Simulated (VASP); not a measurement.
# ZrPbO3 in VASP: notebook

ZrPbO3 is run at these levels: r2SCAN; tasks: single point.

Everything below comes from runs of VASP 6.6.1. Logs are shortened: lines on timing, memory, paths and dates and some standing lists are left out, and cuts for length are marked.

### 1 The cell of the first run

The structure is cubic, space group Pm-3m (No. 221). Conventional cell: a = 4.377 Å, b = 4.377 Å, c = 4.377 Å, α = 90.00°, β = 90.00°, γ = 90.00°. Zr (site symmetry m-3m) has 6 O at 2.19 Å within 2.9 Å. Pb (site symmetry m-3m) has 12 O at 3.10 Å and 8 Zr at 3.79 Å within 4.1 Å. O (site symmetry 4/mmm) has 2 Zr at 2.19 Å within 2.9 Å.

### 2 Single point, r2SCAN (strain +0.040 along x and y, +0.040 along z)

Input file POSCAR:

```
ZrPbO3
1.0
    4.3772903200      0.0000000000      0.0000000000
    0.0000000000      4.3772903200      0.0000000000
    0.0000000000      0.0000000000      4.3772903200
Zr Pb O
1 1 3
Direct
    0.0000000000      0.0000000000      0.0000000000
    0.5000000000      0.5000000000      0.5000000000
    0.5000000000      0.0000000000      0.0000000000
    0.0000000000      0.0000000000      0.5000000000
    0.0000000000      0.5000000000      0.0000000000
```

Input file INCAR.step1:

```
SYSTEM = ZrPbO3
ALGO     = Normal         ! electronic algorithm
EDIFF    = 1E-4           ! SCF threshold, eV
ENCUT    = 520            ! plane-wave cutoff, eV
GGA      = PE             ! functional
ISMEAR   = 0              ! smearing method
LASPH    = .TRUE.         ! aspherical terms in the spheres
LCHARG   = .FALSE.        ! write CHGCAR
LREAL    = .FALSE.        ! projectors in reciprocal space
LWAVE    = .TRUE.         ! write WAVECAR
NBANDS   = 30             ! bands
NELM     = 100            ! most SCF steps
PREC     = Accurate       ! precision mode
SIGMA    = 0.05           ! smearing width, eV
```

Input file INCAR.step2:

```
SYSTEM = ZrPbO3
ALGO     = Normal         ! electronic algorithm
EDIFF    = 1E-7           ! SCF threshold, eV
ENCUT    = 520            ! plane-wave cutoff, eV
ISIF     = 2              ! what is computed and relaxed
ISMEAR   = 0              ! smearing method
ISTART   = 1            
LASPH    = .TRUE.         ! aspherical terms in the spheres
LCHARG   = .FALSE.        ! write CHGCAR
LMIXTAU  = .TRUE.       
LREAL    = .FALSE.        ! projectors in reciprocal space
LWAVE    = .FALSE.        ! write WAVECAR
METAGGA  = R2SCAN         ! meta-GGA
NBANDS   = 30             ! bands
NELM     = 100            ! most SCF steps
PREC     = Accurate       ! precision mode
SIGMA    = 0.05           ! smearing width, eV
```

Input file KPOINTS:

```
k-points
0
G
  6 6 6
  0 0 0
```

Potentials or basis: VASP PAW PBE potentials, release 64 (Zr_sv, Pb_d, O).

Started as:

```console
cat potpaw_PBE.64/Zr_sv/POTCAR potpaw_PBE.64/Pb_d/POTCAR potpaw_PBE.64/O/POTCAR > POTCAR
cp INCAR.step1 INCAR
mpirun -np 1 vasp_std > vasp.out
cp INCAR.step2 INCAR
mpirun -np 1 vasp_std > vasp.out
```

OUTCAR:

```text
SYSTEM = ZrPbO3
   EDIFF = 1E-7
   ENCUT = 520
   ISIF = 2
   ISMEAR = 0
   ISTART = 1
   LASPH = .TRUE.
   LREAL = .FALSE.
   METAGGA = R2SCAN
   NELM = 100
   PREC = Accurate

 ion  position               nearest neighbor table
   1  0.000  0.000  0.000-   3 2.19   4 2.19   5 2.19   4 2.19   5 2.19   3 2.19   2 3.79   2 3.79
                             2 3.79   2 3.79   2 3.79   2 3.79   2 3.79   2 3.79
   2  0.500  0.500  0.500-   1 3.79   1 3.79   1 3.79   1 3.79   1 3.79   1 3.79   1 3.79   1 3.79

   3  0.500  0.000  0.000-   1 2.19   1 2.19
   4  0.000  0.000  0.500-   1 2.19   1 2.19
   5  0.000  0.500  0.000-   1 2.19   1 2.19

  LATTYP: Found a simple cubic cell.
 ALAT       =     4.3772903200

  Lattice vectors:

 A1 = (   4.3772903200,   0.0000000000,   0.0000000000)
 A2 = (   0.0000000000,   4.3772903200,   0.0000000000)
 A3 = (   0.0000000000,   0.0000000000,   4.3772903200)

Analysis of symmetry for initial positions (statically):
=====================================================================
 Subroutine PRICEL returns:
 Original cell was already a primitive cell.

 Routine SETGRP: Setting up the symmetry group for a
 simple cubic supercell.

 Subroutine GETGRP returns: Found 48 space group operations
 (whereof 48 operations were pure point group operations)
 out of a pool of 48 trial point group operations.

The static configuration has the point symmetry O_h .

Analysis of symmetry for dynamics (positions and initial velocities):
=====================================================================
 Subroutine PRICEL returns:
 Original cell was already a primitive cell.

 Routine SETGRP: Setting up the symmetry group for a
 simple cubic supercell.

 Subroutine GETGRP returns: Found 48 space group operations
 (whereof 48 operations were pure point group operations)
 out of a pool of 48 trial point group operations.

The dynamic configuration has the point symmetry O_h .

 Subroutine INISYM returns: Found 48 space group operations
 (whereof 48 operations are pure point group operations),
 and found     1 'primitive' translations

----------------------------------------------------------------------------------------

                                     Primitive cell

[... 89 lines left out ...]
   ENCUT  =  520.0 eV  38.22 Ry    6.18 a.u.   8.14  8.14  8.14*2*pi/ulx,y,z
   NELM   =    100;   NELMIN=  2; NELMDL=  0     # of ELM steps
   EDIFF  = 0.1E-06   stopping-criterion for ELM
   LREAL  =      F    real-space projection
   EDIFFG = 0.1E-05   stopping-criterion for IOM
   NSW    =      0    number of steps for IOM
   IBRION =     -1    ionic relax: 0-MD 1-quasi-New 2-CG
   NFREE  =      0    steps in history (QN), initial steepest desc. (CG)
   ISIF   =      2    stress and relaxation
   ISYM   =      2    0-nonsym 1-usesym 2-fastsym
   POTIM  = 0.5000    time-step for ionic-motion
   TEBEG  =    0.0;   TEEND  =   0.0 temperature during run
   PSTRESS=    0.0 pullay stress
   NELECT =      44.0000    total number of electrons
   NUPDOWN=      -1.0000    fix difference up-down
   EMIN   =  10.00;   EMAX   =-10.00  energy-range for DOS
   EFERMI =   0.00;   METHOD = LEGACY
   ISMEAR =     0;   SIGMA  =   0.05  broadening in eV -4-tet -1-fermi 0-gaus
   EFERMI_NEDOS =   21; number of points for ismear=-14 and -15
   IALGO  =     38    algorithm
   IMIX   =      4    mixing-type and parameters
     AMIX     =   0.40;   BMIX     =  1.00
     AMIX_MAG =   1.60;   BMIX_MAG =  1.00
  volume/ion in A,a.u.               =      16.77       113.20
  Fermi-wavevector in a.u.,A,eV,Ry     =   1.320344  2.495088 23.719143  1.743308
  Thomas-Fermi vector in A             =   2.450177
   LORBIT       =      0    0 simple, 1 ext, 2 COOP (PROOUT), +10 PAW based schemes
   METAGGA = R2SCAN    functional components
   LHFCALC =     F    Hartree Fock is set to
   AEXX    =    0.0000 exact exchange contribution
   IVDW    =     0    specifies the selected vdW correction
   LEPSILON=     F    determine dielectric tensor
   LRPA    =     F    only Hartree local field effects (RPA)
 non-spin polarized calculation
 Gauss-broadening in eV      SIGMA  =   0.05
  energy-cutoff  :      520.00
  volume of cell :       83.87
 maximum number of plane-waves:      2301
 NGX is ok and might be reduce to    36
   NGX = 17   NGY = 17   NGZ = 17

 number of electron      43.9999976 magnetization

 Free energy of the ion-electron system (eV)
  ---------------------------------------------------
  ext. energy  EPLUGINS =         0.00000000
  ---------------------------------------------------
  free energy    TOTEN  =      -109.58938201 eV

  energy without entropy =     -109.58938201  energy(sigma->0) =     -109.58938201

 E-fermi :   4.1232     XC(G=0): -10.7519

 val. band max:        3.7959138292   @ k =   0.5000   0.5000   0.0000
 cond. band min:       6.1535989271   @ k =   0.5000   0.0000   0.0000
 fundamental gap:      2.3576850979
 Fermi energy:         4.1232100974

 k-point     1 :       0.0000    0.0000    0.0000
  band No.  band energies     occupation
      1     -45.6511      2.00000
      2     -22.9228      2.00000
      3     -22.9228      2.00000
      4     -22.9228      2.00000
      5     -13.5002      2.00000
      6     -13.2549      2.00000
[... 649 lines left out ...]
     29      13.9908      0.00000
     30      13.9908      0.00000

------------------------ aborting loop because EDIFF is reached ----------------------------------------

  FORCE on cell =-STRESS in cart. coord.  units (eV):
  Direction    XX          YY          ZZ          XY          YZ          ZX
  --------------------------------------------------------------------------------------
  -------------------------------------------------------------------------------------
  Total       -9.7494849     -9.7494849     -9.7494849      0.0000000      0.0000000     -0.0000000
  in kB     -186.2413877   -186.2413877   -186.2413877      0.0000000      0.0000000     -0.0000000
  external PRESSURE =    -186.2413877 kB  Pullay stress =       0.0000000 kB

 VOLUME and BASIS-vectors are now :
 -----------------------------------------------------------------------------
  energy-cutoff  :      520.00
  volume of cell :       83.87
      direct lattice vectors                 reciprocal lattice vectors
     4.377290320  0.000000000  0.000000000     0.228451834  0.000000000  0.000000000
     0.000000000  4.377290320  0.000000000     0.000000000  0.228451834  0.000000000
     0.000000000  0.000000000  4.377290320     0.000000000  0.000000000  0.228451834

 POSITION                                       TOTAL-FORCE (eV/Angst)
 -----------------------------------------------------------------------------------
      0.00000      0.00000      0.00000         0.000000      0.000000      0.000000
      2.18865      2.18865      2.18865         0.000000      0.000000      0.000000
      2.18865      0.00000      0.00000         0.000000      0.000000      0.000000
      0.00000      0.00000      2.18865         0.000000      0.000000      0.000000
      0.00000      2.18865      0.00000         0.000000      0.000000      0.000000
 -----------------------------------------------------------------------------------
    total drift:                                0.000000      0.000000     -0.000000

  FREE ENERGIE OF THE ION-ELECTRON SYSTEM (eV)
  ---------------------------------------------------
  free  energy   TOTEN  =      -109.5893820079 eV

  energy  without entropy=     -109.5893820079  energy(sigma->0) =     -109.58938201
```

OUTCAR.step1:

```text
SYSTEM = ZrPbO3
   EDIFF = 1E-4
   ENCUT = 520
   GGA = PE
   ISMEAR = 0
[... 888 lines left out ...]
      2.18865      2.18865      2.18865         0.000000      0.000000      0.000000
      2.18865      0.00000      0.00000         0.000000      0.000000      0.000000
      0.00000      0.00000      2.18865         0.000000      0.000000      0.000000
      0.00000      2.18865      0.00000         0.000000      0.000000      0.000000
 -----------------------------------------------------------------------------------
    total drift:                                0.000000      0.000000     -0.000000

  FREE ENERGIE OF THE ION-ELECTRON SYSTEM (eV)
  ---------------------------------------------------
  free  energy   TOTEN  =       -38.6382236915 eV

  energy  without entropy=      -38.6382236915  energy(sigma->0) =      -38.63822369
```

It took 3.4 min on 1 thread of Intel Xeon 6975P-C, shared host; peak memory 0.25 GiB.

Results:

```
Free energy            : -109.5894 eV
Pressure               : -18.6 GPa
Band gap on the k mesh : 2.36 eV, indirect (least direct gap 2.72 eV)
```

Caveat: the cell differs from its parent crystal (strain +0.040 along x and y, +0.040 along z); the PAW data sets were made with another functional, which shifts forces and pressure a little; spin-orbit coupling is left out, which moves the levels of the heavy elements.

### 3 Single point, r2SCAN (strain +0.080 along x and y, +0.080 along z)

Changes to POSCAR since step 2:

```diff
@@ -2,5 +2,5 @@
 1.0
-    4.3772903200      0.0000000000      0.0000000000
-    0.0000000000      4.3772903200      0.0000000000
-    0.0000000000      0.0000000000      4.3772903200
+    4.5456476400      0.0000000000      0.0000000000
+    0.0000000000      4.5456476400      0.0000000000
+    0.0000000000      0.0000000000      4.5456476400
 Zr Pb O
```

Input file INCAR.step1:

```
SYSTEM = ZrPbO3
ALGO = Normal ; EDIFF = 1E-4
ENCUT = 520 ; GGA = PE
ISMEAR = 0 ; LASPH = .True.
LCHARG = .False. ; LREAL = .False.
LWAVE = .True. ; NBANDS = 30
NELM = 100 ; PREC = Accurate
SIGMA = 0.05
```

Input file INCAR.step2:

```
SYSTEM = ZrPbO3
ALGO = Normal ; EDIFF = 1E-6
ENCUT = 520 ; ISIF = 2
ISMEAR = 0 ; ISTART = 1
LASPH = .True. ; LCHARG = .True.
LELF = .True. ; LMIXTAU = .True.
LREAL = .False. ; LVHAR = .True.
LWAVE = .False. ; METAGGA = R2SCAN
NBANDS = 30 ; NELM = 100
PREC = Accurate ; SIGMA = 0.05
```

Input file KPOINTS:

```
k-points
0
Gamma
  6 6 6
  0 0 0
```

Potentials or basis: VASP PAW PBE potentials, release 64 (Zr_sv, Pb_d, O).

Started as:

```console
cat potpaw_PBE.64/Zr_sv/POTCAR potpaw_PBE.64/Pb_d/POTCAR potpaw_PBE.64/O/POTCAR > POTCAR
cp INCAR.step1 INCAR
mpirun -np 1 vasp_std > vasp.out
cp INCAR.step2 INCAR
mpirun -np 1 vasp_std > vasp.out
```

OUTCAR:

```text
SYSTEM = ZrPbO3
   EDIFF = 1E-6
   ENCUT = 520
   ISIF = 2
   ISMEAR = 0
   ISTART = 1
   LASPH = .True.
   LREAL = .False.
   METAGGA = R2SCAN
   NELM = 100
   PREC = Accurate

 ion  position               nearest neighbor table
   1  0.000  0.000  0.000-   3 2.27   4 2.27   5 2.27   4 2.27   5 2.27   3 2.27   2 3.94   2 3.94
                             2 3.94   2 3.94   2 3.94   2 3.94   2 3.94   2 3.94
   2  0.500  0.500  0.500-   1 3.94   1 3.94   1 3.94   1 3.94   1 3.94   1 3.94   1 3.94   1 3.94

   3  0.500  0.000  0.000-   1 2.27   1 2.27
   4  0.000  0.000  0.500-   1 2.27   1 2.27
   5  0.000  0.500  0.000-   1 2.27   1 2.27

  LATTYP: Found a simple cubic cell.
 ALAT       =     4.5456476400

  Lattice vectors:

 A1 = (   4.5456476400,   0.0000000000,   0.0000000000)
 A2 = (   0.0000000000,   4.5456476400,   0.0000000000)
 A3 = (   0.0000000000,   0.0000000000,   4.5456476400)

Analysis of symmetry for initial positions (statically):
=====================================================================
[... 173 lines left out ...]

 E-fermi :   3.1801     XC(G=0): -10.1712

 val. band max:        2.9280828717   @ k =   0.5000   0.5000   0.0000
 cond. band min:       4.9607393786   @ k =   0.5000   0.0000   0.0000
 fundamental gap:      2.0326565069
 Fermi energy:         3.1800784758

 k-point     1 :       0.0000    0.0000    0.0000
  band No.  band energies     occupation
      1     -47.2401      2.00000
      2     -24.4180      2.00000
      3     -24.4180      2.00000
      4     -24.4180      2.00000
      5     -14.2799      2.00000
      6     -14.2799      2.00000
[... 649 lines left out ...]
     29      12.1238      0.00000
     30      12.1301      0.00000

------------------------ aborting loop because EDIFF is reached ----------------------------------------

  FORCE on cell =-STRESS in cart. coord.  units (eV):
  Direction    XX          YY          ZZ          XY          YZ          ZX
  --------------------------------------------------------------------------------------
  -------------------------------------------------------------------------------------
  Total      -14.8665313    -14.8665313    -14.8665313     -0.0000000     -0.0000000      0.0000000
  in kB     -253.5904705   -253.5904705   -253.5904705     -0.0000000     -0.0000000      0.0000000
  external PRESSURE =    -253.5904705 kB  Pullay stress =       0.0000000 kB

 VOLUME and BASIS-vectors are now :
 -----------------------------------------------------------------------------
  energy-cutoff  :      520.00
  volume of cell :       93.93
      direct lattice vectors                 reciprocal lattice vectors
     4.545647640  0.000000000  0.000000000     0.219990655  0.000000000  0.000000000
     0.000000000  4.545647640  0.000000000     0.000000000  0.219990655  0.000000000
     0.000000000  0.000000000  4.545647640     0.000000000  0.000000000  0.219990655

 POSITION                                       TOTAL-FORCE (eV/Angst)
 -----------------------------------------------------------------------------------
      0.00000      0.00000      0.00000         0.000000      0.000000      0.000000
      2.27282      2.27282      2.27282         0.000000      0.000000      0.000000
      2.27282      0.00000      0.00000         0.000000      0.000000      0.000000
      0.00000      0.00000      2.27282         0.000000      0.000000      0.000000
      0.00000      2.27282      0.00000         0.000000      0.000000      0.000000
 -----------------------------------------------------------------------------------
    total drift:                                0.000000      0.000000     -0.000000

  FREE ENERGIE OF THE ION-ELECTRON SYSTEM (eV)
  ---------------------------------------------------
  free  energy   TOTEN  =      -108.1905737846 eV

  energy  without entropy=     -108.1905737846  energy(sigma->0) =     -108.19057378
```

OSZICAR.step1:

```text
N       E                     dE             d eps       ncg     rms          rms(c)
DAV:   1     0.510904595735E+03    0.51090E+03   -0.22490E+04  1200   0.158E+03
DAV:   2     0.108105713185E+02   -0.50009E+03   -0.46948E+03  1344   0.439E+02
DAV:   3    -0.446014454729E+02   -0.55412E+02   -0.54396E+02  1548   0.156E+02
DAV:   4    -0.474085293874E+02   -0.28071E+01   -0.27985E+01  1988   0.323E+01
DAV:   5    -0.474805522383E+02   -0.72023E-01   -0.71989E-01  1636   0.415E+00    0.206E+01
DAV:   6    -0.382260793856E+02    0.92545E+01   -0.56515E+01  1328   0.387E+01    0.951E+00
DAV:   7    -0.376004734371E+02    0.62561E+00   -0.64498E+00  1760   0.133E+01    0.543E+00
DAV:   8    -0.374649061160E+02    0.13557E+00   -0.10378E+00  1418   0.999E+00    0.244E+00
DAV:   9    -0.374331536905E+02    0.31752E-01   -0.13113E-01  1514   0.260E+00    0.636E-01
DAV:  10    -0.374358130449E+02   -0.26594E-02   -0.29719E-02  1422   0.134E+00    0.496E-01
DAV:  11    -0.374343882456E+02    0.14248E-02   -0.65247E-03  1416   0.598E-01    0.634E-02
DAV:  12    -0.374345207090E+02   -0.13246E-03   -0.42516E-04  1506   0.117E-01    0.527E-02
DAV:  13    -0.374345220372E+02   -0.13283E-05   -0.58967E-05   870   0.699E-02
   1 F= -.37434522E+02 E0= -.37434522E+02  d E =-.266781E-16
```

Run time: 3.1 min. Hardware: 1 thread of Intel Xeon 6975P-C, shared host; peak memory 0.25 GiB.

What came out:

```
Free energy            : -108.1906 eV
Pressure               : -25.4 GPa
Band gap on the k mesh : 2.03 eV, indirect (least direct gap 2.53 eV)
```

Levels at points of the mesh, in eV from the valence-band top:
```
           k point  band 19  band 20  band 21  band 22  band 23  band 24  band 25  band 26
(0.00, 0.00, 0.00)    -0.68    -0.64    -0.64    -0.64     3.26     3.26     3.26     5.01
(0.50, 0.00, 0.00)    -0.86    -0.55    -0.55    -0.50     2.03     3.30     4.14     4.14
(0.50, 0.50, 0.00)    -1.47    -1.47    -1.25     0.00     3.59     3.59     3.70     4.64
(0.50, 0.50, 0.50)    -3.20    -0.01    -0.01    -0.01     4.49     4.49     4.49     5.49
```

Caveat: the cell differs from its parent crystal (strain +0.080 along x and y, +0.080 along z); the PAW data sets were made with another functional, which shifts forces and pressure a little; spin-orbit coupling is left out, which moves the levels of the heavy elements.

(Continued in part 2 of 2.)
